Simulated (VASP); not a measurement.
# TeAs (I4/mmm) in VASP: a series of runs

TeAs is run at these levels: r2SCAN; tasks: single point.

All numbers are computed with VASP 6.6.1; they aren't measurements. Logs are shortened: lines on timing, memory, paths and dates and some standing lists are left out, and cuts for length are marked.

## 1. The cell of the first run

It takes space group I4/mmm (No. 139, tetragonal). The conventional cell has a = 4.197 Å, b = 4.197 Å, c = 5.045 Å, α = 90.00°, β = 90.00°, γ = 90.00°. Te (site symmetry 4/mmm) has 6 As at 2.52 to 2.97 Å within 3.3 Å. As (site symmetry 4/mmm) has 6 Te at 2.52 to 2.97 Å within 3.3 Å.

## 2. Single point, r2SCAN (strain -0.1500 x Voigt [0, 1, 0, 0, 0, 0])

POSCAR reads:

```
TeAs
1.0
    0.0000000000      2.5225169500      2.9676670000
    2.9676670000      0.0000000000      2.9676670000
    2.9676670000      2.5225169500      0.0000000000
Te As
1 1
Direct
    0.5000000000      0.5000000000      0.5000000000
    0.0000000000      0.0000000000      0.0000000000
```

INCAR.step1 reads:

```
SYSTEM = TeAs
PREC     = Accurate       ! precision mode
ENCUT    = 520            ! plane-wave cutoff, eV
ISMEAR   = 0              ! smearing method
SIGMA    = 0.15           ! smearing width, eV
LREAL    = .FALSE.        ! projectors in reciprocal space
LASPH    = .TRUE.         ! aspherical terms in the spheres
NELM     = 80             ! most SCF steps
NBANDS   = 12             ! bands
GGA      = PE             ! functional
ALGO     = Normal         ! electronic algorithm
EDIFF    = 1E-4           ! SCF threshold, eV
LWAVE    = .TRUE.         ! write WAVECAR
LCHARG   = .FALSE.        ! write CHGCAR
```

INCAR.step2 reads:

```
SYSTEM = TeAs
PREC     = Accurate       ! precision mode
ENCUT    = 520            ! plane-wave cutoff, eV
EDIFF    = 1E-7           ! SCF threshold, eV
ISMEAR   = 0              ! smearing method
SIGMA    = 0.15           ! smearing width, eV
LREAL    = .FALSE.        ! projectors in reciprocal space
LASPH    = .TRUE.         ! aspherical terms in the spheres
NELM     = 80             ! most SCF steps
ALGO     = Normal         ! electronic algorithm
ISIF     = 2              ! what is computed and relaxed
LWAVE    = .FALSE.        ! write WAVECAR
LCHARG   = .TRUE.         ! write CHGCAR
METAGGA  = R2SCAN         ! meta-GGA
LMIXTAU  = .TRUE.       
LELF     = .TRUE.         ! ELF
LVHAR    = .TRUE.       
NBANDS   = 12             ! bands
ISTART   = 1
```

KPOINTS reads:

```
Automatic mesh
0
G
  14 14 14
  0 0 0
```

Potentials or basis: VASP PAW PBE potentials, release 64 (Te, As).

Launch:

```sh
$ cat potpaw_PBE.64/Te/POTCAR potpaw_PBE.64/As/POTCAR > POTCAR
$ cp INCAR.step1 INCAR
$ mpirun -np 1 vasp_std > vasp.out
$ cp INCAR.step2 INCAR
$ mpirun -np 1 vasp_std > vasp.out
```

OUTCAR:

```text
SYSTEM = TeAs
   PREC = Accurate
   ENCUT = 520
   EDIFF = 1E-7
   ISMEAR = 0
   LREAL = .FALSE.
   LASPH = .TRUE.
   NELM = 80
   ISIF = 2
   METAGGA = R2SCAN
   ISTART = 1

 ion  position               nearest neighbor table
   1  0.500  0.500  0.500-   2 2.52   2 2.52   2 2.97   2 2.97   2 2.97   2 2.97
   2  0.000  0.000  0.000-   1 2.52   1 2.52   1 2.97   1 2.97   1 2.97   1 2.97

  LATTYP: Found a body centered tetragonal cell.
 ALAT       =     4.1969149200
 C/A-ratio  =     1.2020815280

  Lattice vectors:

 A1 = (   0.0000000000,  -2.5225169500,   2.9676670000)
 A2 = (   0.0000000000,  -2.5225169500,  -2.9676670000)
 A3 = (   2.9676670000,   2.5225169500,   0.0000000000)

Analysis of symmetry for initial positions (statically):
=====================================================================
 Subroutine PRICEL returns:
 Original cell was already a primitive cell.

 Routine SETGRP: Setting up the symmetry group for a
 body centered tetragonal supercell.

 Subroutine GETGRP returns: Found 16 space group operations
 (whereof 16 operations were pure point group operations)
 out of a pool of 16 trial point group operations.

The static configuration has the point symmetry D_4h.

Analysis of symmetry for dynamics (positions and initial velocities):
=====================================================================
 Subroutine PRICEL returns:
 Original cell was already a primitive cell.

 Routine SETGRP: Setting up the symmetry group for a
 body centered tetragonal supercell.

 Subroutine GETGRP returns: Found 16 space group operations
 (whereof 16 operations were pure point group operations)
 out of a pool of 16 trial point group operations.

The dynamic configuration has the point symmetry D_4h.

 Subroutine INISYM returns: Found 16 space group operations
 (whereof 16 operations are pure point group operations),
 and found     1 'primitive' translations

----------------------------------------------------------------------------------------

                                     Primitive cell

  volume of cell :      44.4319

  direct lattice vectors                    reciprocal lattice vectors
     0.000000000  2.522516950  2.967667000    -0.168482515  0.198214724  0.168482515
     2.967667000  0.000000000  2.967667000     0.168482515 -0.198214724  0.168482515
     2.967667000  2.522516950  0.000000000     0.168482515  0.198214724 -0.168482515

  length of vectors
     3.894886287  4.196914920  3.894886287     0.309938369  0.309938369  0.309938369

  position of ions in fractional coordinates (direct lattice)
     0.500000000  0.500000000  0.500000000
     0.000000000  0.000000000  0.000000000

[... 89 lines left out ...]
   EMIN   =  10.00;   EMAX   =-10.00  energy-range for DOS
   EFERMI =   0.00;   METHOD = LEGACY
   ISMEAR =     0;   SIGMA  =   0.15  broadening in eV -4-tet -1-fermi 0-gaus
   EFERMI_NEDOS =   21; number of points for ismear=-14 and -15
   IALGO  =     38    algorithm
   IMIX   =      4    mixing-type and parameters
     AMIX     =   0.40;   BMIX     =  1.00
     AMIX_MAG =   1.60;   BMIX_MAG =  1.00
  volume/ion in A,a.u.               =      22.22       149.92
  Fermi-wavevector in a.u.,A,eV,Ry     =   1.027955  1.942554 14.377170  1.056692
  Thomas-Fermi vector in A             =   2.161927
   LORBIT       =      0    0 simple, 1 ext, 2 COOP (PROOUT), +10 PAW based schemes
   METAGGA = R2SCAN    functional components
   LHFCALC =     F    Hartree Fock is set to
   AEXX    =    0.0000 exact exchange contribution
   IVDW    =     0    specifies the selected vdW correction
   LEPSILON=     F    determine dielectric tensor
   LRPA    =     F    only Hartree local field effects (RPA)
 non-spin polarized calculation
 Gauss-broadening in eV      SIGMA  =   0.15
  energy-cutoff  :      520.00
  volume of cell :       44.43
 maximum number of plane-waves:      1212
 NGX is ok and might be reduce to    30
   NGX = 15   NGY = 15   NGZ = 15

 number of electron      11.0000000 magnetization

 Free energy of the ion-electron system (eV)
  ---------------------------------------------------
  ext. energy  EPLUGINS =         0.00000000
  ---------------------------------------------------
  free energy    TOTEN  =       -38.99671524 eV

  energy without entropy =      -38.98659586  energy(sigma->0) =      -38.99165555

 E-fermi :   8.4318     XC(G=0): -10.9756

 val. band max:        8.4249290242   @ k =   0.5000   0.0000   0.1429
 cond. band min:       8.4369429779   @ k =   0.2143   0.3571   0.0714
 fundamental gap:      0.0120139536
 Fermi energy:         8.4317879402

 k-point     1 :       0.0000    0.0000    0.0000
  band No.  band energies     occupation
      1      -8.1514      2.00000
      2       2.5549      2.00000
      3       3.1182      2.00000
      4       6.2981      2.00000
      5       6.2981      2.00000
      6       9.3485      0.00000
      7       9.3485      0.00000
      8      12.9935      0.00000
      9      12.9935      0.00000
     10      14.5535      0.00000
     11      14.6350      0.00000
     12      14.8385      0.00000
[... 331 lines left out ...]
 k-point    24 :       0.2857    0.1429    0.0000
  band No.  band energies     occupation
      1      -7.2887      2.00000
      2      -0.3783      2.00000
      3       3.6029      2.00000
      4       5.0211      2.00000
      5       5.4907      2.00000
      6       8.9604      0.00000
      7       9.1977      0.00000
      8      12.4852      0.00000
      9      14.3775      0.00000
     10      15.6006      0.00000
     11      16.5732      0.00000
     12      16.7760      0.00000

 [... further k-points ...]

------------------------ aborting loop because EDIFF is reached ----------------------------------------

  FORCE on cell =-STRESS in cart. coord.  units (eV):
  Direction    XX          YY          ZZ          XY          YZ          ZX
  --------------------------------------------------------------------------------------
  -------------------------------------------------------------------------------------
  Total        1.3585719     12.7786677      1.3585719      0.0000000      0.0000000      0.0000000
  in kB       48.9890221    460.7886093     48.9890221      0.0000000      0.0000000      0.0000000
  external PRESSURE =     186.2555512 kB  Pullay stress =       0.0000000 kB

 VOLUME and BASIS-vectors are now :
 -----------------------------------------------------------------------------
  energy-cutoff  :      520.00
  volume of cell :       44.43
      direct lattice vectors                 reciprocal lattice vectors
     0.000000000  2.522516950  2.967667000    -0.168482515  0.198214724  0.168482515
     2.967667000  0.000000000  2.967667000     0.168482515 -0.198214724  0.168482515
     2.967667000  2.522516950  0.000000000     0.168482515  0.198214724 -0.168482515

 POSITION                                       TOTAL-FORCE (eV/Angst)
 -----------------------------------------------------------------------------------
      2.96767      2.52252      2.96767        -0.000000      0.000000      0.000000
      0.00000      0.00000      0.00000         0.000000      0.000000      0.000000
 -----------------------------------------------------------------------------------
    total drift:                               -0.000000     -0.000000      0.000000

  FREE ENERGIE OF THE ION-ELECTRON SYSTEM (eV)
  ---------------------------------------------------
  free  energy   TOTEN  =       -38.9967152398 eV

  energy  without entropy=      -38.9865958575  energy(sigma->0) =      -38.99165555
```

OUTCAR.step1:

```text
SYSTEM = TeAs
   PREC = Accurate
   ENCUT = 520
   ISMEAR = 0
   LREAL = .FALSE.
   LASPH = .TRUE.
[... 583 lines left out ...]
      2.96767      2.52252      2.96767        -0.000000      0.000000      0.000000
      0.00000      0.00000      0.00000         0.000000      0.000000     -0.000000
 -----------------------------------------------------------------------------------
    total drift:                               -0.000000     -0.000000      0.000000

  FREE ENERGIE OF THE ION-ELECTRON SYSTEM (eV)
  ---------------------------------------------------
  free  energy   TOTEN  =        -6.7178353198 eV

  energy  without entropy=       -6.7074269326  energy(sigma->0) =       -6.71263113
```

Wall time 4.7 min (1 thread of AMD EPYC 9R45 (Zen 5), shared host); peak memory 0.26 GiB.

Results:

```yaml
Free_energy: -38.9967 eV
Pressure: 18.6 GPa
Band_gap_on_the_k_mesh: zero (an odd number of electrons rules out a gap without spin polarisation)
```

Caveat: the cell differs from its parent crystal (strain -0.1500 x Voigt [0, 1, 0, 0, 0, 0]); the cell stands under pressure; the PAW data sets were made with another functional, which shifts forces and pressure a little; spin-orbit coupling is left out, which moves the levels of the heavy elements.

## 3. Single point, r2SCAN (strain -0.1125 x Voigt [0, 1, 0, 0, 0, 0])

POSCAR reads:

```
TeAs
1.0
    0.0000000000      2.6338044625      2.9676670000
    2.9676670000      0.0000000000      2.9676670000
    2.9676670000      2.6338044625      0.0000000000
Te As
1 1
Direct
    0.5000000000      0.5000000000      0.5000000000
    0.0000000000      0.0000000000      0.0000000000
```

INCAR.step1 reads:

```
  ALGO = Normal
  EDIFF = 1E-4
  ENCUT = 520
  GGA = PE
  ISMEAR = 0
  LASPH = T
  LCHARG = F
  LREAL = F
  LWAVE = T
  NBANDS = 12
  NELM = 80
  PREC = Accurate
  SIGMA = 0.15
```

INCAR.step2 reads:

```
  ALGO = Normal
  EDIFF = 1E-7
  ENCUT = 520
  ISIF = 2
  ISMEAR = 0
  ISTART = 1
  LASPH = T
  LCHARG = F
  LMIXTAU = T
  LREAL = F
  LWAVE = F
  METAGGA = R2SCAN
  NBANDS = 12
  NELM = 80
  PREC = Accurate
  SIGMA = 0.15
```

KPOINTS reads:

```
k-points
0
Gamma
  14 14 14
```

Potentials or basis: VASP PAW PBE potentials, release 64 (Te, As).

Launch:

```sh
$ cat potpaw_PBE.64/Te/POTCAR potpaw_PBE.64/As/POTCAR > POTCAR
$ cp INCAR.step1 INCAR
$ mpirun -np 1 vasp_std > vasp.out
$ cp INCAR.step2 INCAR
$ mpirun -np 1 vasp_std > vasp.out
```

Wall time 4.2 min (1 thread of AMD EPYC 9R45 (Zen 5), shared host); peak memory 0.26 GiB.

The run converged. Its results:

- Free energy: -39.4448 eV
- Pressure: 11.1 GPa
- Band gap on the k mesh: zero (an odd number of electrons rules out a gap without spin polarisation)

Stress tensor (GPa, compression positive):
```
 2.87  0.00  0.00
 0.00 27.51  0.00
 0.00  0.00  2.87
```

Levels at points of the mesh, in eV from the Fermi level:
```tsv
k point	band 2	band 3	band 4	band 5	band 6	band 7	band 8	band 9
(0.00, 0.00, 0.00)	-6.28	-4.59	-2.34	-2.34	1.41	1.41	4.76	4.76
(0.50, 0.00, 0.00)	-12.63	-2.29	-2.23	-1.81	-1.73	-0.45	0.19	9.17
(0.50, 0.50, 0.00)	-9.12	-7.63	-6.25	-4.20	2.15	3.19	6.47	7.44
(0.50, 0.00, 0.50)	-11.18	-8.05	-5.62	-5.62	1.78	4.73	4.73	8.98
```

Caveat: the cell differs from its parent crystal (strain -0.1125 x Voigt [0, 1, 0, 0, 0, 0]); the cell stands under pressure; the PAW data sets were made with another functional, which shifts forces and pressure a little; spin-orbit coupling is left out, which moves the levels of the heavy elements.

## 4. Single point, r2SCAN (strain -0.0750 x Voigt [0, 1, 0, 0, 0, 0])

POSCAR reads:

```
TeAs
1.0
    0.0000000000      2.7450919750      2.9676670000
    2.9676670000      0.0000000000      2.9676670000
    2.9676670000      2.7450919750      0.0000000000
Te As
1 1
Direct
    0.5000000000      0.5000000000      0.5000000000
    0.0000000000      0.0000000000      0.0000000000
```

INCAR.step1 reads:

```
  PREC = Accurate
  ENCUT = 520
  ISMEAR = 0
  SIGMA = 0.15
  LREAL = F
  LASPH = T
  NELM = 80
  NBANDS = 12
  GGA = PE
  ALGO = Normal
  EDIFF = 1E-4
  LWAVE = T
  LCHARG = F
```

INCAR.step2 reads:

```
  PREC = Accurate
  ENCUT = 520
  EDIFF = 1E-6
  ISMEAR = 0
  SIGMA = 0.15
  LREAL = F
  LASPH = T
  NELM = 80
  ALGO = Normal
  ISIF = 2
  LWAVE = F
  LCHARG = T
  METAGGA = R2SCAN
  LMIXTAU = T
  LELF = T
  LVHAR = T
  NBANDS = 12
  ISTART = 1
```

KPOINTS reads:

```
Automatic mesh
0
Gamma
  14 14 14
```

Launch:

```sh
$ cat potpaw_PBE.64/Te/POTCAR potpaw_PBE.64/As/POTCAR > POTCAR
$ cp INCAR.step1 INCAR
$ mpirun -np 1 vasp_std > vasp.out
$ cp INCAR.step2 INCAR
$ mpirun -np 1 vasp_std > vasp.out
```

It took 4 min on 1 thread of AMD EPYC 9R45 (Zen 5), shared host; peak memory 0.27 GiB.

Results (log left out):

```yaml
Free_energy: -39.6980 eV
Pressure: 5.6 GPa
Band_gap_on_the_k_mesh: zero (an odd number of electrons rules out a gap without spin polarisation)
```

Stress tensor (GPa, compression positive):
```
 1.08  0.00  0.00
 0.00 14.56  0.00
 0.00  0.00  1.08
```

Levels at points of the mesh, in eV from the Fermi level:
```tsv
k point	band 1	band 2	band 3	band 4	band 5	band 6	band 7	band 8	band 9	band 10
(0.00, 0.00, 0.00)	-15.59	-6.64	-3.96	-2.54	-2.54	1.79	1.79	4.39	4.94	4.94
(0.50, 0.00, 0.00)	-12.78	-12.31	-2.12	-2.04	-1.64	-1.56	-0.86	-0.14	9.13	9.57
(0.50, 0.50, 0.00)	-13.25	-9.44	-7.31	-5.70	-4.41	2.25	3.59	6.19	6.27	9.30
(0.50, 0.00, 0.50)	-12.08	-10.72	-7.59	-5.28	-5.28	2.04	4.52	4.52	7.86	9.78
```

Caveat: the cell differs from its parent crystal (strain -0.0750 x Voigt [0, 1, 0, 0, 0, 0]); the cell stands under pressure; the PAW data sets were made with another functional, which shifts forces and pressure a little; spin-orbit coupling is left out, which moves the levels of the heavy elements.

## 5. Single point, r2SCAN (strain -0.0375 x Voigt [0, 1, 0, 0, 0, 0])

POSCAR reads:

```
TeAs
1.0
    0.0000000000      2.8563794875      2.9676670000
    2.9676670000      0.0000000000      2.9676670000
    2.9676670000      2.8563794875      0.0000000000
Te As
1 1
Direct
    0.5000000000      0.5000000000      0.5000000000
    0.0000000000      0.0000000000      0.0000000000
```

INCAR.step1 reads:

```
PREC = Accurate
ENCUT = 520
ISMEAR = 0
SIGMA = 0.15
LREAL = False
LASPH = True
NELM = 100
NBANDS = 12
GGA = PE
ALGO = Normal
EDIFF = 1E-4
LWAVE = True
LCHARG = False
```

INCAR.step2 reads:

```
PREC = Accurate
ENCUT = 520
EDIFF = 1E-6
ISMEAR = 0
SIGMA = 0.15
LREAL = False
LASPH = True
NELM = 100
ALGO = Normal
ISIF = 2
LWAVE = False
LCHARG = False
METAGGA = R2SCAN
LMIXTAU = True
NBANDS = 12
ISTART = 1
```

KPOINTS reads:

```
regular mesh
0
Gamma
  14 14 14
```

Launch:

```sh
$ cat potpaw_PBE.64/Te/POTCAR potpaw_PBE.64/As/POTCAR > POTCAR
$ cp INCAR.step1 INCAR
$ mpirun -np 1 vasp_std > vasp.out
$ cp INCAR.step2 INCAR
$ mpirun -np 1 vasp_std > vasp.out
```

Run time: 4.3 min. Hardware: 1 thread of AMD EPYC 9R45 (Zen 5), shared host; peak memory 0.28 GiB.

The run converged. Its results:

| Item | Value |
| --- | --- |
| Free energy | -39.8126 eV |
| Pressure | 1.6 GPa |
| Band gap on the k mesh | zero (an odd number of electrons rules out a gap without spin polarisation) |

Stress tensor (GPa, compression positive):
```
-0.01  0.00  0.00
 0.00  4.84  0.00
 0.00  0.00 -0.01
```

Levels at points of the mesh, in eV from the Fermi level:
| k point | band 1 | band 2 | band 3 | band 4 | band 5 | band 6 | band 7 | band 8 | band 9 | band 10 |
| --- | --- | --- | --- | --- | --- | --- | --- | --- | --- | --- |
| (0.00, 0.00, 0.00) | -15.18 | -6.90 | -3.34 | -2.67 | -2.67 | 2.16 | 2.16 | 3.34 | 5.17 | 5.17 |
| (0.50, 0.00, 0.00) | -12.52 | -12.02 | -1.94 | -1.87 | -1.45 | -1.40 | -1.09 | -0.31 | 9.06 | 9.55 |
| (0.50, 0.50, 0.00) | -12.81 | -9.66 | -6.98 | -5.16 | -4.55 | 2.40 | 3.97 | 5.16 | 6.14 | 9.49 |
| (0.50, 0.00, 0.50) | -12.27 | -10.25 | -7.13 | -4.95 | -4.95 | 2.31 | 4.40 | 4.40 | 6.88 | 9.65 |

Caveat: the cell differs from its parent crystal (strain -0.0375 x Voigt [0, 1, 0, 0, 0, 0]); the PAW data sets were made with another functional, which shifts forces and pressure a little; spin-orbit coupling is left out, which moves the levels of the heavy elements.

## 6. The runs side by side

```tsv
cell	gap on the mesh (eV)	pressure (GPa)
a = 3.895, b = 4.197 Å, angles 57.4, 65.2, 57.4°, 2 atoms	none	18.6
a = 3.968, b = 4.197 Å, angles 58.1, 63.9, 58.1°, 2 atoms	none	11.1
a = 4.043, b = 4.197 Å, angles 58.7, 62.5, 58.7°, 2 atoms	none	5.6
a = 4.119, b = 4.197 Å, angles 59.4, 61.3, 59.4°, 2 atoms	none	1.6
```

Alike in all rows: task single point; level r2SCAN; potentials or basis VASP PAW PBE potentials, release 64 (Te, As); no spin polarisation; k mesh 14 × 14 × 14; cutoff (eV) 520; smearing gaussian 0.15 eV.

Caveats: the PAW data sets were made with another functional, which shifts forces and pressure a little; spin-orbit coupling is left out, which moves the levels of the heavy elements; the cell stands under pressure (at least some runs).

Absolute energies hang on the potentials; compare differences alone.
